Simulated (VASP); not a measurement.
# AlInSb2 (Pm) in VASP: a series of runs, part 2 of 2

VASP 6.6.1. The steps go on from the part before.

## 4. Single point, PBEsol (atoms displaced along a vibrational mode)

INCAR

```
  ALGO = Normal
  EDIFF = 1E-6
  ENCUT = 500
  GGA = PS
  GGA_COMPAT = F
  ISIF = 2
  ISMEAR = 0
  LASPH = T
  LCHARG = T
  LELF = T
  LREAL = F
  LVHAR = T
  LWAVE = F
  NBANDS = 21
  NELM = 120
  PREC = Accurate
  SIGMA = 0.03
```

KPOINTS

```
k-points
0
Gamma
  8 8 6
```

POSCAR

```
AlInSb2
1.0
    4.5061655400      0.0000000000      0.0000000000
    0.0000000000      4.5061655400      0.0000000000
    0.0000000000      0.0000000000      6.3488229900
Al In Sb
1 1 2
Direct
   -0.0221918168      0.0000000000      0.0000000000
    0.5154824185      0.5000000000      0.5000000000
    0.0121849105      0.5000000000      0.2333653700
    0.4781330021      0.0000000000      0.7666346300
```

Potentials or basis: VASP PAW PBE potentials, release 64 (Al, In_d, Sb).

Run with:

```bash
> cat potpaw_PBE.64/Al/POTCAR potpaw_PBE.64/In_d/POTCAR potpaw_PBE.64/Sb/POTCAR > POTCAR
> mpirun -np 1 vasp_std > vasp.out
```

OUTCAR:

```text
EDIFF = 1E-6
   ENCUT = 500
   GGA = PS
   ISIF = 2
   ISMEAR = 0
   LASPH = T
   LREAL = F
   NELM = 120
   PREC = Accurate

 ion  position               nearest neighbor table
   1  0.978  0.000  0.000-   4 2.70   4 2.70   3 2.70   3 2.70
   2  0.515  0.500  0.500-   3 2.81   4 2.82   4 2.82   3 2.83
   3  0.012  0.500  0.233-   1 2.70   1 2.70   2 2.81   2 2.83
   4  0.478  0.000  0.767-   1 2.70   1 2.70   2 2.82   2 2.82

  LATTYP: Found a simple tetragonal cell.
 ALAT       =     4.5061655400
 C/A-ratio  =     1.4089191650

  Lattice vectors:

 A1 = (   4.5061655400,   0.0000000000,   0.0000000000)
 A2 = (   0.0000000000,   4.5061655400,   0.0000000000)
 A3 = (   0.0000000000,   0.0000000000,   6.3488229900)

Analysis of symmetry for initial positions (statically):
=====================================================================
 Subroutine PRICEL returns:
 Original cell was already a primitive cell.

 Routine SETGRP: Setting up the symmetry group for a
 simple tetragonal supercell.

 Subroutine GETGRP returns: Found  2 space group operations
 (whereof  2 operations were pure point group operations)
 out of a pool of 16 trial point group operations.

The static configuration has the point symmetry C_1h.

Analysis of symmetry for dynamics (positions and initial velocities):
=====================================================================
 Subroutine PRICEL returns:
 Original cell was already a primitive cell.

 Routine SETGRP: Setting up the symmetry group for a
 simple tetragonal supercell.

 Subroutine GETGRP returns: Found  2 space group operations
 (whereof  2 operations were pure point group operations)
 out of a pool of 16 trial point group operations.

The dynamic configuration has the point symmetry C_1h.

 Subroutine INISYM returns: Found  2 space group operations
 (whereof  2 operations are pure point group operations),
 and found     1 'primitive' translations

----------------------------------------------------------------------------------------

                                     Primitive cell

  volume of cell :     128.9162

  direct lattice vectors                    reciprocal lattice vectors
     4.506165540  0.000000000  0.000000000     0.221918168  0.000000000  0.000000000
     0.000000000  4.506165540  0.000000000     0.000000000  0.221918168  0.000000000
     0.000000000  0.000000000  6.348822990     0.000000000  0.000000000  0.157509510

  length of vectors
     4.506165540  4.506165540  6.348822990     0.221918168  0.221918168  0.157509510

  position of ions in fractional coordinates (direct lattice)
     0.977808183  0.000000000  0.000000000
     0.515482418  0.500000000  0.500000000
     0.012184910  0.500000000  0.233365370
     0.478133002  0.000000000  0.766634630

  ion indices of the primitive-cell ions
   primitive index   ion index
                 1           1
                 2           2
                 3           3
                 4           4

----------------------------------------------------------------------------------------

 KPOINTS: k-points

Automatic generation of k-mesh.
 Grid dimensions read from file:
 generate k-points for:    8    8    6

 Generating k-lattice:

  Cartesian coordinates                     Fractional coordinates (reciprocal lattice)
     0.027739771  0.000000000  0.000000000     0.125000000  0.000000000  0.000000000
     0.000000000  0.027739771  0.000000000     0.000000000  0.125000000  0.000000000
     0.000000000  0.000000000  0.026251585     0.000000000  0.000000000  0.166666667

  Length of vectors
     0.027739771  0.027739771  0.026251585

  Shift w.r.t. Gamma in fractional coordinates (k-lattice)
     0.000000000  0.000000000  0.000000000

 Subroutine IBZKPT returns following result:
 ===========================================

 Found    130 irreducible k-points:

 Following reciprocal coordinates:
            Coordinates               Weight
  0.000000  0.000000  0.000000      1.000000
  0.125000  0.000000  0.000000      2.000000
  0.000000  0.125000  0.000000      2.000000
  0.250000  0.000000  0.000000      2.000000
  0.000000  0.250000  0.000000      2.000000
  0.375000  0.000000  0.000000      2.000000
[... 16 lines left out ...]
  0.500000  0.375000  0.000000      2.000000
 -0.375000  0.500000  0.000000      2.000000
 [... further k-points ...]
   k-points           NKPTS =    130   k-points in BZ     NKDIM =    130   number of bands    NBANDS=     21
   number of dos      NEDOS =    301   number of ions     NIONS =      4
   total plane-waves  NPLWV =  62208
   dimension x,y,z NGX =    36 NGY =   36 NGZ =   48
   dimension x,y,z NGXF=    72 NGYF=   72 NGZF=   96
   ions per type =               1   1   2
   NGX,Y,Z   is equivalent  to a cutoff of  13.28, 13.28, 12.57 a.u.
   NGXF,Y,Z  is equivalent  to a cutoff of  26.56, 26.56, 25.14 a.u.
 SYSTEM =  unknown system
   PREC   = accura    normal or accurate (medium, high low for compatibility)
   ISTART =      0    job   : 0-new  1-cont  2-samecut
   ICHARG =      2    charge: 1-file 2-atom 10-const
   ISPIN  =      1    spin polarized calculation?
   LNONCOLLINEAR =      F non collinear calculations
   LSORBIT =      F    spin-orbit coupling
   LASPH  =      T    aspherical Exc in radial PAW
   ENCUT  =  500.0 eV  36.75 Ry    6.06 a.u.   8.22  8.22 11.58*2*pi/ulx,y,z
   NELM   =    120;   NELMIN=  2; NELMDL= -5     # of ELM steps
   EDIFF  = 0.1E-05   stopping-criterion for ELM
   LREAL  =      F    real-space projection
   EDIFFG = 0.1E-04   stopping-criterion for IOM
   NSW    =      0    number of steps for IOM
   IBRION =     -1    ionic relax: 0-MD 1-quasi-New 2-CG
   NFREE  =      0    steps in history (QN), initial steepest desc. (CG)
   ISIF   =      2    stress and relaxation
   ISYM   =      2    0-nonsym 1-usesym 2-fastsym
   POTIM  = 0.5000    time-step for ionic-motion
   TEBEG  =    0.0;   TEEND  =   0.0 temperature during run
   PSTRESS=    0.0 pullay stress
   NELECT =      26.0000    total number of electrons
   NUPDOWN=      -1.0000    fix difference up-down
   EMIN   =  10.00;   EMAX   =-10.00  energy-range for DOS
   EFERMI =   0.00;   METHOD = LEGACY
   ISMEAR =     0;   SIGMA  =   0.03  broadening in eV -4-tet -1-fermi 0-gaus
   EFERMI_NEDOS =   21; number of points for ismear=-14 and -15
   IALGO  =     38    algorithm
   IMIX   =      4    mixing-type and parameters
     AMIX     =   0.40;   BMIX     =  1.00
     AMIX_MAG =   1.60;   BMIX_MAG =  1.00
  volume/ion in A,a.u.               =      32.23       217.49
  Fermi-wavevector in a.u.,A,eV,Ry     =   0.960056  1.814244 12.540604  0.921708
  Thomas-Fermi vector in A             =   2.089307
   LORBIT       =      0    0 simple, 1 ext, 2 COOP (PROOUT), +10 PAW based schemes
   GGA     = PS    functional components
   LHFCALC =     F    Hartree Fock is set to
   AEXX    =    0.0000 exact exchange contribution
   IVDW    =     0    specifies the selected vdW correction
   LEPSILON=     F    determine dielectric tensor
   LRPA    =     F    only Hartree local field effects (RPA)
 non-spin polarized calculation
 Gauss-broadening in eV      SIGMA  =   0.03
  energy-cutoff  :      500.00
  volume of cell :      128.92
 maximum number of plane-waves:      3320
 NGX is ok and might be reduce to    36
   NGX = 17   NGY = 17   NGZ = 23

 number of electron      26.0000010 magnetization

 Free energy of the ion-electron system (eV)
  ---------------------------------------------------
  ext. energy  EPLUGINS =         0.00000000
  ---------------------------------------------------
  free energy    TOTEN  =       -16.52624626 eV

  energy without entropy =      -16.52624626  energy(sigma->0) =      -16.52624626

 E-fermi :   4.7898     XC(G=0):  -8.7480

 val. band max:        4.6369136651   @ k =   0.0000   0.0000   0.0000
 cond. band min:       5.0258059440   @ k =   0.0000   0.0000   0.0000
 fundamental gap:      0.3888922789
 Fermi energy:         4.7898101368

 k-point     1 :       0.0000    0.0000    0.0000
  band No.  band energies     occupation
      1      -9.7995      2.00000
      2      -9.7389      2.00000
      3      -9.7365      2.00000
      4      -9.6853      2.00000
      5      -9.6768      2.00000
      6      -5.9956      2.00000
[... 13 lines left out ...]
     20      10.4397      0.00000
     21      12.0979      0.00000
[... 529 lines left out ...]
 k-point    24 :      -0.3750    0.5000    0.0000
  band No.  band energies     occupation
      1      -9.7816      2.00000
      2      -9.7805      2.00000
      3      -9.7167      2.00000
      4      -9.6943      2.00000
      5      -9.6738      2.00000
      6      -4.2336      2.00000
[... 13 lines left out ...]
     20      12.4000      0.00000
     21      12.4084      0.00000

 [... further k-points ...]
[... 5 lines left out ...]
  --------------------------------------------------------------------------------------
  -------------------------------------------------------------------------------------
  Total       -0.5232614     -0.6203422     -0.4743742      0.0000000      0.0000000     -0.0934160
  in kB       -6.5031206     -7.7096456     -5.8955471      0.0000000      0.0000000     -1.1609792
  external PRESSURE =      -6.7027711 kB  Pullay stress =       0.0000000 kB

 VOLUME and BASIS-vectors are now :
 -----------------------------------------------------------------------------
  energy-cutoff  :      500.00
  volume of cell :      128.92
      direct lattice vectors                 reciprocal lattice vectors
     4.506165540  0.000000000  0.000000000     0.221918168  0.000000000  0.000000000
     0.000000000  4.506165540  0.000000000     0.000000000  0.221918168  0.000000000
     0.000000000  0.000000000  6.348822990     0.000000000  0.000000000  0.157509510

 POSITION                                       TOTAL-FORCE (eV/Angst)
 -----------------------------------------------------------------------------------
      4.40617      0.00000      0.00000         0.025357      0.000000      0.026176
      2.32285      2.25308      3.17441        -0.076255      0.000000      0.037290
      0.05491      2.25308      1.48160        -0.057973      0.000000      0.000764
      2.15455      0.00000      4.86723         0.108872      0.000000     -0.064230
 -----------------------------------------------------------------------------------
    total drift:                               -0.000450      0.000000     -0.000012

  FREE ENERGIE OF THE ION-ELECTRON SYSTEM (eV)
  ---------------------------------------------------
  free  energy   TOTEN  =       -16.5262462634 eV

  energy  without entropy=      -16.5262462634  energy(sigma->0) =      -16.52624626
```

OSZICAR:

```text
N       E                     dE             d eps       ncg     rms          rms(c)
DAV:   1     0.161314781222E+03    0.16131E+03   -0.10007E+04  5460   0.106E+03
DAV:   2    -0.304410203317E+01   -0.16436E+03   -0.15867E+03  5877   0.261E+02
DAV:   3    -0.163666920037E+02   -0.13323E+02   -0.13149E+02  6947   0.810E+01
DAV:   4    -0.167745236369E+02   -0.40783E+00   -0.40742E+00  6509   0.160E+01
DAV:   5    -0.167949856174E+02   -0.20462E-01   -0.20461E-01  8195   0.347E+00    0.516E+00
DAV:   6    -0.165790453659E+02    0.21594E+00   -0.29599E-01  7508   0.670E+00    0.301E+00
DAV:   7    -0.165272890163E+02    0.51756E-01   -0.17876E-01  7355   0.303E+00    0.749E-01
DAV:   8    -0.165255461030E+02    0.17429E-02   -0.16142E-02  7330   0.134E+00    0.486E-01
DAV:   9    -0.165261436337E+02   -0.59753E-03   -0.19178E-03  6213   0.286E-01    0.691E-02
DAV:  10    -0.165262095547E+02   -0.65921E-04   -0.11671E-04  7167   0.940E-02    0.548E-02
DAV:  11    -0.165262366119E+02   -0.27057E-04   -0.24737E-05  6167   0.321E-02    0.145E-02
DAV:  12    -0.165262457434E+02   -0.91315E-05   -0.80949E-06  6156   0.131E-02    0.751E-03
DAV:  13    -0.165262462634E+02   -0.51998E-06   -0.13122E-06  5457   0.572E-03
   1 F= -.16526246E+02 E0= -.16526246E+02  d E =-.230939E-15
```

Wall time 2.5 min (1 thread of Oxide Virtual Turin-like, shared host); peak memory 0.46 GiB.

Results:

```
Free energy            : -16.5262 eV
Pressure               : -0.7 GPa
Largest force          : 0.126 eV/Å
Band gap on the k mesh : 0.39 eV
```

Forces on the atoms (eV/Å):
```
Al   0.025  0.000  0.026
In  -0.076  0.000  0.037
Sb  -0.058  0.000  0.001
Sb   0.109  0.000 -0.064
```

Caveat: the cell differs from its parent crystal (atoms displaced along a vibrational mode); semilocal functionals underestimate gaps, and a narrow one can read as zero; the PAW data sets were made with another functional, which shifts forces and pressure a little; spin-orbit coupling is left out, which moves the levels of the heavy elements.

## 5. The runs side by side

| cell | gap on the mesh (eV) | pressure (GPa) | largest force (eV/Å) |
| --- | --- | --- | --- |
| as given, atomic positions A | 0.33 | -0.9 | 0.28 |
| as given, atomic positions B | 0.37 | -0.8 | 0.20 |
| as given, atomic positions C | 0.39 | -0.7 | 0.13 |

Alike in all rows: task single point; level PBEsol; potentials or basis VASP PAW PBE potentials, release 64 (Al, In_d, Sb); no spin polarisation; k mesh 8 × 8 × 6; cutoff (eV) 500; smearing gaussian 0.03 eV.

Caveats: semilocal functionals underestimate gaps, and a narrow one can read as zero; the PAW data sets were made with another functional, which shifts forces and pressure a little; spin-orbit coupling is left out, which moves the levels of the heavy elements.

Total energies depend on the potentials used, so only differences within one code and one set of settings carry meaning.
